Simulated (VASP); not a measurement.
# The defect H_F in BaF2 (Fm-3m)

Aim: the formation energy and local structure of the defect H_F in BaF2 (Fm-3m). The start is a computed cell from the Materials Project.

Program: VASP 6.6.1. Level of theory: PBEsol; plane waves and PAW (Ba_sv, F), in the first sound run; inputs show where later runs differ. Results are calculated unless marked as measured.

## (1) The host crystal

It takes space group Fm-3m (No. 225, cubic). Conventional cell: a = 6.226 Å, b = 6.226 Å, c = 6.226 Å, α = 90.00°, β = 90.00°, γ = 90.00°. Nearest to Ba lie 8 F at 2.70 Å. Nearest to F lie 4 Ba at 2.70 Å. Farther neighbours and most contacts between anions are not listed.

Structure file:

```cif
data_structure
_symmetry_space_group_name_H-M 'Fm-3m'
_symmetry_Int_Tables_number 225
_cell_length_a 6.2257
_cell_length_b 6.2257
_cell_length_c 6.2257
_cell_angle_alpha 90.000
_cell_angle_beta 90.000
_cell_angle_gamma 90.000
_cell_volume 241.31
loop_
_atom_site_label
_atom_site_type_symbol
_atom_site_symmetry_multiplicity
_atom_site_Wyckoff_symbol
_atom_site_fract_x
_atom_site_fract_y
_atom_site_fract_z
_atom_site_occupancy
Ba1 Ba 4 a 0.00000 0.00000 0.00000 1
F1 F 8 c 0.25000 0.75000 0.75000 1
```

## (2) The host at zero pressure

First cell and atoms are relaxed at a raised cutoff, so that later runs start from this functional's own cell.

Input file INCAR:

```
SYSTEM = BaF2
PREC = Accurate
ENCUT = 520
EDIFF = 1E-06
NELM = 120
ISMEAR = 0
SIGMA = 0.05
LREAL = .FALSE.
ALGO = Normal
GGA = PS
NBANDS = 18
LORBIT = 11
LWAVE = .FALSE.
LCHARG = .FALSE.
KPAR = 4
IBRION = 2
NSW = 40
ISIF = 3
EDIFFG = -0.02
POTIM = 0.4
```

Input file POSCAR:

```
BaF2
1.0
    0.0000000000      3.1128654000      3.1128654000
    3.1128654000      0.0000000000      3.1128654000
    3.1128654000      3.1128654000      0.0000000000
Ba F
1 2
Direct
    0.0000000000      0.0000000000      0.0000000000
    0.2500000000      0.2500000000      0.2500000000
    0.7500000000      0.7500000000      0.7500000000
```

Input file KPOINTS:

```
Automatic mesh
0
Gamma
5 5 5
0 0 0
```

The projector-augmented-wave data sets are Ba_sv and F (PBE family, release 64).

The run is started by

```
> mpirun -np 4 vasp_std
```

Log:

```text
[banner, memory and clock lines left out]
running    4 mpi-ranks, on    1 nodes
 distrk:  each k-point on    1 cores,    4 groups
 distr:  one band on    1 cores,    1 groups

 POSCAR found type information on POSCAR BaF
 POSCAR found :  2 types and       3 ions
|                                                                             |
|               ----> ADVICE to this user running VASP <----                  |
|                                                                             |
|     You enforced a specific xc type in the INCAR file but a different       |
|     [... a line on the potential file left out ...]
|     I HOPE YOU KNOW WHAT YOU ARE DOING!                                     |
|                                                                             |

 LDA part: xc-table for (Slater+PW92), standard interpolation
 POSCAR, INCAR and KPOINTS ok, starting setup
 FFT: planning ... GRIDC
 FFT: planning ... GRID_SOFT
 FFT: planning ... GRID
 WAVECAR not read
 entering main loop
       N       E                     dE             d eps       ncg     rms          rms(c)
DAV:   1     0.140140105968E+03    0.14014E+03   -0.12804E+04   360   0.123E+03
DAV:   2    -0.123541261043E+02   -0.15249E+03   -0.14922E+03   432   0.262E+02
DAV:   3    -0.190309071889E+02   -0.66768E+01   -0.66548E+01   436   0.571E+01
DAV:   4    -0.191579562754E+02   -0.12705E+00   -0.12698E+00   488   0.673E+00
DAV:   5    -0.191609208458E+02   -0.29646E-02   -0.29635E-02   436   0.775E-01    0.788E+00
DAV:   6    -0.176486477716E+02    0.15123E+01   -0.68361E+00   370   0.199E+01    0.422E+00
DAV:   7    -0.176221234280E+02    0.26524E-01   -0.24422E-01   398   0.398E+00    0.213E+00
DAV:   8    -0.176273900062E+02   -0.52666E-02   -0.50828E-02   452   0.242E+00    0.266E-01
DAV:   9    -0.176344342117E+02   -0.70442E-02   -0.99753E-03   410   0.660E-01    0.138E-01
DAV:  10    -0.176378487535E+02   -0.34145E-02   -0.46658E-03   380   0.394E-01    0.385E-02
DAV:  11    -0.176378370526E+02    0.11701E-04   -0.11091E-04   416   0.818E-02    0.181E-02
DAV:  12    -0.176378821344E+02   -0.45082E-04   -0.77662E-05   376   0.519E-02    0.462E-03
DAV:  13    -0.176378821678E+02   -0.33395E-07   -0.96271E-07   440   0.650E-03
   1 F= -.17637882E+02 E0= -.17637882E+02  d E =-.176379E+02
 curvature:   0.00 expect dE= 0.000E+00 dE for cont linesearch  0.000E+00
 trial: gam= 0.00000 g(F)=  0.754E-49 g(S)=  0.100E-01 ort = 0.000E+00 (trialstep = 0.100E+01)
 search vector abs. value=  0.100E-01
 bond charge predicted
       N       E                     dE             d eps       ncg     rms          rms(c)
DAV:   1    -0.177334008013E+02   -0.95519E-01   -0.18091E+00   364   0.112E+01    0.240E+00
DAV:   2    -0.176516497504E+02    0.81751E-01   -0.41634E-01   372   0.464E+00    0.421E-01
DAV:   3    -0.176451070228E+02    0.65427E-02   -0.15327E-02   438   0.103E+00    0.233E-01
DAV:   4    -0.176434069708E+02    0.17001E-02   -0.76860E-03   500   0.551E-01    0.684E-02
DAV:   5    -0.176434786765E+02   -0.71706E-04   -0.28972E-04   416   0.114E-01    0.394E-02
DAV:   6    -0.176435627779E+02   -0.84101E-04   -0.81323E-05   380   0.711E-02    0.146E-02
DAV:   7    -0.176435609758E+02    0.18021E-05   -0.76537E-06   484   0.209E-02    0.547E-03
DAV:   8    -0.176435611426E+02   -0.16674E-06   -0.78936E-07   284   0.699E-03
   2 F= -.17643561E+02 E0= -.17643561E+02  d E =-.567897E-02
 trial-energy change:   -0.005679  1 .order   -0.005670   -0.010014   -0.001327
 step:   1.1528(harm=  1.1528)  dis= 0.00000  next Energy=   -17.643654 (dE=-0.577E-02)
 bond charge predicted
       N       E                     dE             d eps       ncg     rms          rms(c)
DAV:   1    -0.176457526871E+02   -0.21917E-02   -0.42300E-02   372   0.171E+00    0.366E-01
DAV:   2    -0.176438427287E+02    0.19100E-02   -0.96213E-03   370   0.706E-01    0.632E-02
DAV:   3    -0.176436916382E+02    0.15109E-03   -0.34050E-04   422   0.153E-01    0.356E-02
DAV:   4    -0.176436529111E+02    0.38727E-04   -0.18273E-04   508   0.840E-02    0.102E-02
DAV:   5    -0.176436553327E+02   -0.24216E-05   -0.55361E-06   386   0.164E-02    0.605E-03
DAV:   6    -0.176436594057E+02   -0.40730E-05   -0.18949E-06   364   0.108E-02    0.204E-03
DAV:   7    -0.176436591432E+02    0.26248E-06   -0.13956E-07   242   0.293E-03
   3 F= -.17643659E+02 E0= -.17643659E+02  d E =-.577698E-02
 curvature:  -0.58 expect dE=-0.182E-06 dE for cont linesearch -0.182E-06
 trial: gam= 0.00000 g(F)=  0.391E-50 g(S)=  0.317E-06 ort =-0.563E-04 (trialstep = 0.103E+01)
 search vector abs. value=  0.317E-06
 reached required accuracy - stopping structural energy minimisation
```

It took 20 s on 4 MPI ranks of Intel Xeon Platinum 8488C (Sapphire Rapids), shared host; peak memory 0.83 GiB.

Lines that name or quote the potential files are left out of all logs, and their timing lines are given in words.

OUTCAR, selected parts (step 2):

```text
ion  position               nearest neighbor table
   1  0.000  0.000  0.000-   3 2.70   3 2.70   3 2.70   2 2.70   2 2.70   2 2.70   3 2.70   2 2.70

  LATTYP: Found a face centered cubic cell.
 ALAT       =     6.2257308000

 Subroutine GETGRP returns: Found 48 space group operations
 (whereof 48 operations were pure point group operations)

The static configuration has the point symmetry O_h .

 Found     10 irreducible k-points:

   k-points           NKPTS =     10   k-points in BZ     NKDIM =     10   number of bands    NBANDS=     18

   dimension x,y,z NGX =    36 NGY =   36 NGZ =   36
   dimension x,y,z NGXF=    72 NGYF=   72 NGZF=   72

   ENCUT  =  520.0 eV  38.22 Ry    6.18 a.u.   8.19  8.19  8.19*2*pi/ulx,y,z

   NELECT =      24.0000    total number of electrons

 k-points in reciprocal lattice and weights: Automatic mesh
   0.00000000  0.00000000  0.00000000       0.008
   0.20000000  0.00000000  0.00000000       0.064
   0.40000000  0.00000000  0.00000000       0.064
   0.20000000  0.20000000  0.00000000       0.048
   0.40000000  0.20000000  0.00000000       0.192
  -0.40000000  0.20000000  0.00000000       0.192
  -0.20000000  0.20000000  0.00000000       0.096
   0.40000000  0.40000000  0.00000000       0.048
  -0.40000000  0.40000000  0.00000000       0.096
  -0.40000000  0.40000000  0.20000000       0.192

 average (electrostatic) potential at core
       1 -36.8622       2 -77.4447       3 -77.4447

 E-fermi :  -1.8541

 k-point     1 :       0.0000    0.0000    0.0000
  band No.  band energies     occupation
    ...
      8      -3.7089      2.00000
      9      -3.7089      2.00000
     10      -2.2322      2.00000
     11      -2.2322      2.00000
     12      -2.2322      2.00000
     13       4.5227      0.00000
     14       6.9966      0.00000
     15       6.9966      0.00000
     16       9.2605      0.00000
     17       9.2605      0.00000
    ...

 k-point     2 :       0.2000    0.0000    0.0000
  band No.  band energies     occupation
    ...
      8      -3.5482      2.00000
      9      -3.3004      2.00000
     10      -2.4863      2.00000
     11      -2.2809      2.00000
     12      -2.2809      2.00000
     13       5.3548      0.00000
     14       6.9857      0.00000
     15       6.9857      0.00000
     16       8.8249      0.00000
     17       9.2983      0.00000
    ...

 k-point     3 :       0.4000    0.0000    0.0000
  band No.  band energies     occupation
    ...
      8      -3.3216      2.00000
      9      -2.8046      2.00000
     10      -2.6187      2.00000
     11      -2.3183      2.00000
     12      -2.3183      2.00000
     13       6.6028      0.00000
     14       7.0031      0.00000
     15       7.0031      0.00000
     16       7.9319      0.00000
     17       9.4204      0.00000
    ...

  Total        0.0028642      0.0028642      0.0028642      0.0000000      0.0000000      0.0000000
  in kB        0.0778180      0.0778180      0.0778180      0.0000000      0.0000000      0.0000000
  external PRESSURE =       0.0778180 kB  Pullay stress =       0.0000000 kB

  energy-cutoff  :      520.00
  volume of cell :       58.97
      direct lattice vectors                 reciprocal lattice vectors
    -0.000000000  3.089350560  3.089350560    -0.161846314  0.161846314  0.161846314
     3.089350560  0.000000000  3.089350560     0.161846314 -0.161846314  0.161846314
     3.089350560  3.089350560  0.000000000     0.161846314  0.161846314 -0.161846314

 POSITION                                       TOTAL-FORCE (eV/Angst)
 -----------------------------------------------------------------------------------
      0.00000      0.00000      0.00000         0.000000      0.000000      0.000000
      1.54468      1.54468      1.54468         0.000000      0.000000      0.000000
      4.63403      4.63403      4.63403        -0.000000     -0.000000     -0.000000
 -----------------------------------------------------------------------------------
    total drift:                                0.000000      0.000000      0.000000

  FREE ENERGIE OF THE ION-ELECTRON SYSTEM (eV)
  ---------------------------------------------------
  free  energy   TOTEN  =       -17.6436591432 eV

  energy  without entropy=      -17.6436591432  energy(sigma->0) =      -17.64365914

 reached required accuracy - stopping structural energy minimisation

 total charge
# of ion       s       p       d       tot
------------------------------------------
    1        1.995   5.636   0.242   7.873
    2        1.731   4.348   0.000   6.079
    3        1.731   4.348   0.000   6.079
--------------------------------------------------
tot          5.458  14.332   0.242  20.031

[... 3 further parts left out ...]
```

The gap is read on the k-mesh alone, so it is an upper bound where the band edges lie off the mesh. Harder data sets than Ba_sv exist (the GW ones), and pressures, volumes and forces can shift noticeably with them. The PAW data sets were made with PBE, which is usual practice but a small mismatch for other functionals. The run keeps the 48 symmetry operations of its start, so it cannot find a distortion of lower symmetry.

Step by step:

| step | energy less that of the first step (eV) | largest force (eV/Å) | pressure (GPa) | volume (Å³) |
| --- | --- | --- | --- | --- |
| 1 | 0.0000 | 0.0000 | -1.35 | 60.33 |
| 2 | -0.0057 | 0.0000 | -0.18 | 59.15 |
| 3 | -0.0058 | 0.0000 | 0.01 | 58.97 |

| conventional cell, symmetrised | before | after | change |
| --- | --- | --- | --- |
| a (Å) | 6.226 | 6.179 | -0.8 % |
| b (Å) | 6.226 | 6.179 | -0.8 % |
| c (Å) | 6.226 | 6.179 | -0.8 % |
| volume (Å³/atom) | 20.11 | 19.66 | -2.2 % |

The relaxed structure:

```xyz
3
Lattice="0.0000 3.0894 3.0894 3.0894 0.0000 3.0894 3.0894 3.0894 0.0000" Properties=species:S:1:pos:R:3 pbc="T T T"
Ba    0.0000    0.0000    0.0000
F     1.5447    1.5447    1.5447
F     4.6340    4.6340    4.6340
```

Numbers from this step:

```
electronic cycles                               : 28
electrons                                       : 24
free energy (TOTEN)                             : -17.64 eV
Fermi energy                                    : -1.854 eV
labelled metallic, from the levels on this mesh : no
gap on the k-mesh                               : 6.670 eV
least direct gap on the k-mesh                  : 6.755 eV
```

The run ended after 3 ionic steps, 0.006 eV below its first step, once forces and stress met EDIFFG = -0.02.

[end of part 1 of 11]

[Lines on the potential files, build, host, timing and source positions are cut from VASP's logs without a mark.]

[Logs are printed without paths, hosts, clocks, repeated set-up lines and the standing remarks that a program may print on its own settings, such as how far it seeks lower states.]

[Hosts, paths, dates, database ids (printed as entryN), source tags and the programs' standing remarks are cut or masked in the printed files.]

[In band tables of VASP the shares of atoms and orbitals are scaled to a sum of 1 inside the atoms' spheres.]

[Runs that stopped without an error message from VASP are left out.]
